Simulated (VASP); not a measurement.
# TiZn3 (Pm-3m) in VASP: a series of runs

The runs below take TiZn3 through single point, with r2SCAN.

Program: VASP 6.6.1. These are calculated values, not measurements. Logs are shortened: lines on timing, memory, paths and dates and some standing lists are left out, and cuts for length are marked.

### 1 The cell of the first run

Symmetry: Pm-3m, No. 221, cubic system. The conventional cell has a = 3.879 Å, b = 3.879 Å, c = 3.879 Å, α = 90.00°, β = 90.00°, γ = 90.00°. Ti (site symmetry m-3m) has 12 Zn at 2.74 Å within 3.6 Å. Within 3.6 Å of Zn (site symmetry 4/mmm) lie 4 Ti at 2.74 Å and 8 Zn at 2.74 Å.

### 2 Single point, r2SCAN

File POSCAR:

```
TiZn3
1.0
    3.8786029235      0.0000000000      0.0000000000
    0.0000000000      3.8786029235      0.0000000000
    0.0000000000      0.0000000000      3.8786029235
Ti Zn
1 3
Direct
    0.0000000000      0.0000000000      0.0000000000
    0.0000000000      0.5000000000      0.5000000000
    0.5000000000      0.0000000000      0.5000000000
    0.5000000000      0.5000000000      0.0000000000
```

File INCAR.step1:

```
SYSTEM = TiZn3
  PREC = Accurate
  ENCUT = 520
  ISMEAR = 0
  SIGMA = 0.1
  LREAL = .False.
  LASPH = .True.
  NELM = 80
  NBANDS = 32
  GGA = PE
  ALGO = Normal
  EDIFF = 1E-4
  LWAVE = .True.
  LCHARG = .False.
```

File INCAR.step2:

```
SYSTEM = TiZn3
  PREC = Accurate
  ENCUT = 520
  EDIFF = 1E-6
  ISMEAR = 0
  SIGMA = 0.1
  LREAL = .False.
  LASPH = .True.
  NELM = 80
  ALGO = Normal
  ISIF = 2
  LWAVE = .False.
  LCHARG = .True.
  METAGGA = R2SCAN
  LMIXTAU = .True.
  LELF = .True.
  LVHAR = .True.
  NBANDS = 32
  ISTART = 1
```

File KPOINTS:

```
Automatic mesh
0
Gamma
  14 14 14
  0 0 0
```

Potentials or basis: VASP PAW PBE potentials, release 64 (Ti_sv, Zn).

Run with:

```bash
$ cat potpaw_PBE.64/Ti_sv/POTCAR potpaw_PBE.64/Zn/POTCAR > POTCAR
$ cp INCAR.step1 INCAR
$ mpirun -np 1 vasp_std > vasp.out
$ cp INCAR.step2 INCAR
$ mpirun -np 1 vasp_std > vasp.out
```

OUTCAR:

```text
SYSTEM = TiZn3
   PREC = Accurate
   ENCUT = 520
   EDIFF = 1E-6
   ISMEAR = 0
   LREAL = .False.
   LASPH = .True.
   NELM = 80
   ISIF = 2
   METAGGA = R2SCAN
   ISTART = 1

 ion  position               nearest neighbor table
   1  0.000  0.000  0.000-   2 2.74   3 2.74   4 2.74   2 2.74   3 2.74   2 2.74   4 2.74   2 2.74
                             3 2.74   4 2.74   3 2.74   4 2.74
   2  0.000  0.500  0.500-   1 2.74   3 2.74   4 2.74   1 2.74   4 2.74   1 2.74   3 2.74   1 2.74
                             3 2.74   4 2.74   4 2.74   3 2.74
   3  0.500  0.000  0.500-   1 2.74   2 2.74   4 2.74   1 2.74   4 2.74   2 2.74   4 2.74   4 2.74
                             1 2.74   2 2.74   1 2.74   2 2.74
   4  0.500  0.500  0.000-   1 2.74   2 2.74   3 2.74   2 2.74   3 2.74   1 2.74   3 2.74   3 2.74
                             1 2.74   2 2.74   2 2.74   1 2.74

  LATTYP: Found a simple cubic cell.
 ALAT       =     3.8786029235

  Lattice vectors:

 A1 = (   3.8786029235,   0.0000000000,   0.0000000000)
 A2 = (   0.0000000000,   3.8786029235,   0.0000000000)
 A3 = (   0.0000000000,   0.0000000000,   3.8786029235)

Analysis of symmetry for initial positions (statically):
=====================================================================
 Subroutine PRICEL returns:
 Original cell was already a primitive cell.

 Routine SETGRP: Setting up the symmetry group for a
 simple cubic supercell.

 Subroutine GETGRP returns: Found 48 space group operations
 (whereof 48 operations were pure point group operations)
 out of a pool of 48 trial point group operations.

The static configuration has the point symmetry O_h .

Analysis of symmetry for dynamics (positions and initial velocities):
=====================================================================
 Subroutine PRICEL returns:
 Original cell was already a primitive cell.

 Routine SETGRP: Setting up the symmetry group for a
 simple cubic supercell.

 Subroutine GETGRP returns: Found 48 space group operations
 (whereof 48 operations were pure point group operations)
 out of a pool of 48 trial point group operations.

The dynamic configuration has the point symmetry O_h .

 Subroutine INISYM returns: Found 48 space group operations
 (whereof 48 operations are pure point group operations),
 and found     1 'primitive' translations

----------------------------------------------------------------------------------------

                                     Primitive cell

  volume of cell :      58.3480

  direct lattice vectors                    reciprocal lattice vectors
     3.878602923  0.000000000  0.000000000     0.257824794  0.000000000  0.000000000
     0.000000000  3.878602923  0.000000000     0.000000000  0.257824794  0.000000000
     0.000000000  0.000000000  3.878602923     0.000000000  0.000000000  0.257824794

  length of vectors
     3.878602923  3.878602923  3.878602923     0.257824794  0.257824794  0.257824794

  position of ions in fractional coordinates (direct lattice)
     0.000000000  0.000000000  0.000000000
     0.000000000  0.500000000  0.500000000
     0.500000000  0.000000000  0.500000000
     0.500000000  0.500000000  0.000000000

  ion indices of the primitive-cell ions
   primitive index   ion index
                 1           1
                 2           2
                 3           3
                 4           4

----------------------------------------------------------------------------------------

 KPOINTS: Automatic mesh

Automatic generation of k-mesh.
 Grid dimensions read from file:
 generate k-points for:   14   14   14

 Generating k-lattice:

  Cartesian coordinates                     Fractional coordinates (reciprocal lattice)
     0.018416057  0.000000000  0.000000000     0.071428571  0.000000000  0.000000000
     0.000000000  0.018416057  0.000000000     0.000000000  0.071428571  0.000000000
     0.000000000  0.000000000  0.018416057     0.000000000  0.000000000  0.071428571

  Length of vectors
     0.018416057  0.018416057  0.018416057

  Shift w.r.t. Gamma in fractional coordinates (k-lattice)
     0.000000000  0.000000000  0.000000000

 Subroutine IBZKPT returns following result:
 ===========================================

 Found    120 irreducible k-points:

 Following reciprocal coordinates:
            Coordinates               Weight
  0.000000  0.000000  0.000000      1.000000
  0.071429  0.000000  0.000000      6.000000
  0.142857  0.000000  0.000000      6.000000
  0.214286  0.000000  0.000000      6.000000
  0.285714  0.000000  0.000000      6.000000
  0.357143  0.000000  0.000000      6.000000
[... 16 lines left out ...]
  0.285714  0.214286  0.000000     24.000000
  0.357143  0.214286  0.000000     24.000000
 [... further k-points ...]
   k-points           NKPTS =    120   k-points in BZ     NKDIM =    120   number of bands    NBANDS=     32
   number of dos      NEDOS =    301   number of ions     NIONS =      4
   total plane-waves  NPLWV =  27000
   dimension x,y,z NGX =    30 NGY =   30 NGZ =   30
   dimension x,y,z NGXF=    60 NGYF=   60 NGZF=   60
   ions per type =               1   3
   NGX,Y,Z   is equivalent  to a cutoff of  12.86, 12.86, 12.86 a.u.
   NGXF,Y,Z  is equivalent  to a cutoff of  25.72, 25.72, 25.72 a.u.
 SYSTEM =  TiZn3
   PREC   = accura    normal or accurate (medium, high low for compatibility)
   ISTART =      1    job   : 0-new  1-cont  2-samecut
   ICHARG =      0    charge: 1-file 2-atom 10-const
   ISPIN  =      1    spin polarized calculation?
   LNONCOLLINEAR =      F non collinear calculations
   LSORBIT =      F    spin-orbit coupling
   LASPH  =      T    aspherical Exc in radial PAW
   ENCUT  =  520.0 eV  38.22 Ry    6.18 a.u.   7.21  7.21  7.21*2*pi/ulx,y,z
   NELM   =     80;   NELMIN=  2; NELMDL=  0     # of ELM steps
   EDIFF  = 0.1E-05   stopping-criterion for ELM
   LREAL  =      F    real-space projection
   EDIFFG = 0.1E-04   stopping-criterion for IOM
   NSW    =      0    number of steps for IOM
   IBRION =     -1    ionic relax: 0-MD 1-quasi-New 2-CG
   NFREE  =      0    steps in history (QN), initial steepest desc. (CG)
   ISIF   =      2    stress and relaxation
   ISYM   =      2    0-nonsym 1-usesym 2-fastsym
   POTIM  = 0.5000    time-step for ionic-motion
   TEBEG  =    0.0;   TEEND  =   0.0 temperature during run
   PSTRESS=    0.0 pullay stress
   NELECT =      48.0000    total number of electrons
   NUPDOWN=      -1.0000    fix difference up-down
   EMIN   =  10.00;   EMAX   =-10.00  energy-range for DOS
   EFERMI =   0.00;   METHOD = LEGACY
   ISMEAR =     0;   SIGMA  =   0.10  broadening in eV -4-tet -1-fermi 0-gaus
   EFERMI_NEDOS =   21; number of points for ismear=-14 and -15
   IALGO  =     38    algorithm
   IMIX   =      4    mixing-type and parameters
     AMIX     =   0.40;   BMIX     =  1.00
     AMIX_MAG =   1.60;   BMIX_MAG =  1.00
  volume/ion in A,a.u.               =      14.59        98.44
  Fermi-wavevector in a.u.,A,eV,Ry     =   1.533957  2.898759 32.014847  2.353025
  Thomas-Fermi vector in A             =   2.640952
   LORBIT       =      0    0 simple, 1 ext, 2 COOP (PROOUT), +10 PAW based schemes
   METAGGA = R2SCAN    functional components
   LHFCALC =     F    Hartree Fock is set to
   AEXX    =    0.0000 exact exchange contribution
   IVDW    =     0    specifies the selected vdW correction
   LEPSILON=     F    determine dielectric tensor
   LRPA    =     F    only Hartree local field effects (RPA)
 non-spin polarized calculation
 Gauss-broadening in eV      SIGMA  =   0.10
  energy-cutoff  :      520.00
  volume of cell :       58.35
 maximum number of plane-waves:      1596
 NGX is ok and might be reduce to    30
   NGX = 15   NGY = 15   NGZ = 15

 number of electron      47.9999894 magnetization

 Free energy of the ion-electron system (eV)
  ---------------------------------------------------
  ext. energy  EPLUGINS =         0.00000000
  ---------------------------------------------------
  free energy    TOTEN  =       -40.54229662 eV

  energy without entropy =      -40.52654122  energy(sigma->0) =      -40.53441892

 E-fermi :   4.5220     XC(G=0): -13.0363

 val. band max:        4.5214786484   @ k =   0.4286   0.2857   0.0000
 cond. band min:       4.5242194472   @ k =   0.1429   0.1429   0.0000
 fundamental gap:      0.0027407988
 Fermi energy:         4.5219514839

 k-point     1 :       0.0000    0.0000    0.0000
  band No.  band energies     occupation
      1     -54.5891      2.00000
      2     -29.8110      2.00000
      3     -29.8110      2.00000
      4     -29.8110      2.00000
      5      -5.3525      2.00000
      6      -3.5078      2.00000
[... 24 lines left out ...]
     31      10.6802      0.00000
     32      13.7625      0.00000

 k-point     2 :       0.0714    0.0000    0.0000
  band No.  band energies     occupation
      1     -54.5890      2.00000
      2     -29.8122      2.00000
      3     -29.8109      2.00000
      4     -29.8109      2.00000
      5      -5.2959      2.00000
      6      -3.4950      2.00000
[... 24 lines left out ...]
     31      10.9671      0.00000
     32      13.6779      0.00000

 k-point     3 :       0.1429    0.0000    0.0000
  band No.  band energies     occupation
      1     -54.5888      2.00000
      2     -29.8158      2.00000
      3     -29.8108      2.00000
      4     -29.8108      2.00000
      5      -5.1278      2.00000
      6      -3.4578      2.00000
[... 24 lines left out ...]
     31      11.8819      0.00000
     32      13.4968      0.00000

 k-point     4 :       0.2143    0.0000    0.0000
  band No.  band energies     occupation
      1     -54.5886      2.00000
      2     -29.8209      2.00000
      3     -29.8106      2.00000
      4     -29.8106      2.00000
      5      -4.8540      2.00000
      6      -3.4000      2.00000
[... 654 lines left out ...]
     31      12.5355      0.00000
     32      13.4255      0.00000

 k-point    23 :       0.2857    0.2143    0.0000
  band No.  band energies     occupation
      1     -54.5879      2.00000
      2     -29.8256      2.00000
      3     -29.8196      2.00000
      4     -29.8101      2.00000
      5      -4.0611      2.00000
      6      -3.2274      2.00000
[... 24 lines left out ...]
     31      12.7636      0.00000
     32      12.8302      0.00000

 k-point    24 :       0.3571    0.2143    0.0000
  band No.  band energies     occupation
      1     -54.5877      2.00000
      2     -29.8305      2.00000
      3     -29.8193      2.00000
      4     -29.8099      2.00000
      5      -3.7075      2.00000
      6      -3.1834      2.00000
[... 24 lines left out ...]
     31      11.8523      0.00000
     32      12.7844      0.00000

 [... further k-points ...]

------------------------ aborting loop because EDIFF is reached ----------------------------------------

  FORCE on cell =-STRESS in cart. coord.  units (eV):
  Direction    XX          YY          ZZ          XY          YZ          ZX
  --------------------------------------------------------------------------------------
  -------------------------------------------------------------------------------------
  Total        0.1672989      0.1672989      0.1672989     -0.0000000     -0.0000000     -0.0000000
  in kB        4.5938582      4.5938582      4.5938582     -0.0000000     -0.0000000     -0.0000000
  external PRESSURE =       4.5938582 kB  Pullay stress =       0.0000000 kB

 VOLUME and BASIS-vectors are now :
 -----------------------------------------------------------------------------
  energy-cutoff  :      520.00
  volume of cell :       58.35
      direct lattice vectors                 reciprocal lattice vectors
     3.878602923  0.000000000  0.000000000     0.257824794  0.000000000  0.000000000
     0.000000000  3.878602923  0.000000000     0.000000000  0.257824794  0.000000000
     0.000000000  0.000000000  3.878602923     0.000000000  0.000000000  0.257824794

 POSITION                                       TOTAL-FORCE (eV/Angst)
 -----------------------------------------------------------------------------------
      0.00000      0.00000      0.00000         0.000000      0.000000      0.000000
      0.00000      1.93930      1.93930         0.000000      0.000000      0.000000
      1.93930      0.00000      1.93930         0.000000      0.000000      0.000000
      1.93930      1.93930      0.00000         0.000000      0.000000      0.000000
 -----------------------------------------------------------------------------------
    total drift:                                0.000000      0.000000     -0.000000

  FREE ENERGIE OF THE ION-ELECTRON SYSTEM (eV)
  ---------------------------------------------------
  free  energy   TOTEN  =       -40.5422966181 eV

  energy  without entropy=      -40.5265412194  energy(sigma->0) =      -40.53441892
```

Wall time 6.1 min (1 thread of Intel Xeon Platinum 8559C (Emerald Rapids), shared host); peak memory 0.31 GiB.

Results:

| Quantity | Value |
| --- | --- |
| Free energy | -40.5423 eV |
| Pressure | 0.5 GPa |
| Band gap on the k mesh | zero (bands 24 and 25 overlap by 2.34 eV) |

Levels at points of the mesh, in eV from the Fermi level:
| k point | band 20 | band 21 | band 22 | band 23 | band 24 | band 25 | band 26 | band 27 | band 28 | band 29 |
| --- | --- | --- | --- | --- | --- | --- | --- | --- | --- | --- |
| (0.00, 0.00, 0.00) | -6.56 | -0.71 | -0.71 | 0.17 | 0.17 | 0.17 | 1.66 | 1.66 | 1.66 | 6.02 |
| (0.50, 0.00, 0.00) | -6.56 | -6.45 | -0.44 | -0.44 | -0.38 | 1.66 | 1.87 | 4.10 | 4.43 | 4.43 |
| (0.50, 0.50, 0.00) | -5.61 | -3.78 | -3.78 | -3.32 | 0.27 | 0.27 | 1.93 | 2.39 | 2.55 | 5.86 |
| (0.50, 0.50, 0.50) | -2.57 | -2.46 | -2.46 | -2.46 | -1.67 | -1.67 | -1.67 | 2.14 | 2.14 | 4.28 |

Caveat: the PAW data sets were made with another functional, which shifts forces and pressure a little.

### 3 Single point, r2SCAN (16.05 Å³/atom)

This run uses another cell than the first one, of 16.05 Å³/atom.

File POSCAR:

```
TiZn3
1.0
    4.0038046802      0.0000000000      0.0000000000
    0.0000000000      4.0038046802      0.0000000000
    0.0000000000      0.0000000000      4.0038046802
Ti Zn
1 3
Direct
    0.0000000000      0.0000000000      0.0000000000
    0.0000000000      0.5000000000      0.5000000000
    0.5000000000      0.0000000000      0.5000000000
    0.5000000000      0.5000000000      0.0000000000
```

File INCAR.step1:

```
SYSTEM = TiZn3
PREC = Accurate ; ENCUT = 520
ISMEAR = 0 ; SIGMA = 0.1
LREAL = .FALSE. ; LASPH = .TRUE.
NELM = 100 ; NBANDS = 32
GGA = PE ; ALGO = Normal
EDIFF = 1E-4 ; LWAVE = .TRUE.
LCHARG = .FALSE.
```

File INCAR.step2:

```
SYSTEM = TiZn3
PREC = Accurate ; ENCUT = 520
EDIFF = 1E-6 ; ISMEAR = 0
SIGMA = 0.1 ; LREAL = .FALSE.
LASPH = .TRUE. ; NELM = 100
ALGO = Normal ; ISIF = 2
LWAVE = .FALSE. ; LCHARG = .FALSE.
METAGGA = R2SCAN ; LMIXTAU = .TRUE.
NBANDS = 32 ; ISTART = 1
```

File KPOINTS:

```
Automatic mesh
0
G
  10 10 10
  0 0 0
```

Potentials or basis: VASP PAW PBE potentials, release 64 (Ti_sv, Zn).

Run with:

```bash
$ cat potpaw_PBE.64/Ti_sv/POTCAR potpaw_PBE.64/Zn/POTCAR > POTCAR
$ cp INCAR.step1 INCAR
$ mpirun -np 1 vasp_std > vasp.out
$ cp INCAR.step2 INCAR
$ mpirun -np 1 vasp_std > vasp.out
```

It took 3 min on 1 thread of Intel Xeon 6975P-C (Granite Rapids), shared host; peak memory 0.23 GiB.

Results (log left out):

```yaml
Free_energy: -40.3756 eV
Pressure: -8.4 GPa
Band_gap_on_the_k_mesh: zero (bands 24 and 25 overlap by 2.22 eV)
```

Levels at points of the mesh, in eV from the Fermi level:
| k point | band 20 | band 21 | band 22 | band 23 | band 24 | band 25 | band 26 | band 27 | band 28 | band 29 |
| --- | --- | --- | --- | --- | --- | --- | --- | --- | --- | --- |
| (0.00, 0.00, 0.00) | -6.53 | -0.75 | -0.75 | 0.20 | 0.20 | 0.20 | 1.46 | 1.46 | 1.46 | 5.22 |
| (0.50, 0.00, 0.00) | -6.45 | -6.18 | -0.37 | -0.37 | -0.33 | 1.46 | 1.67 | 3.47 | 4.07 | 4.07 |
| (0.50, 0.50, 0.00) | -5.23 | -3.75 | -3.75 | -3.10 | 0.25 | 0.25 | 1.73 | 2.09 | 2.31 | 5.52 |
| (0.50, 0.50, 0.50) | -2.48 | -2.48 | -2.48 | -2.23 | -1.56 | -1.56 | -1.56 | 1.90 | 1.90 | 3.72 |

Caveat: the cell stands under tension; the PAW data sets were made with another functional, which shifts forces and pressure a little.
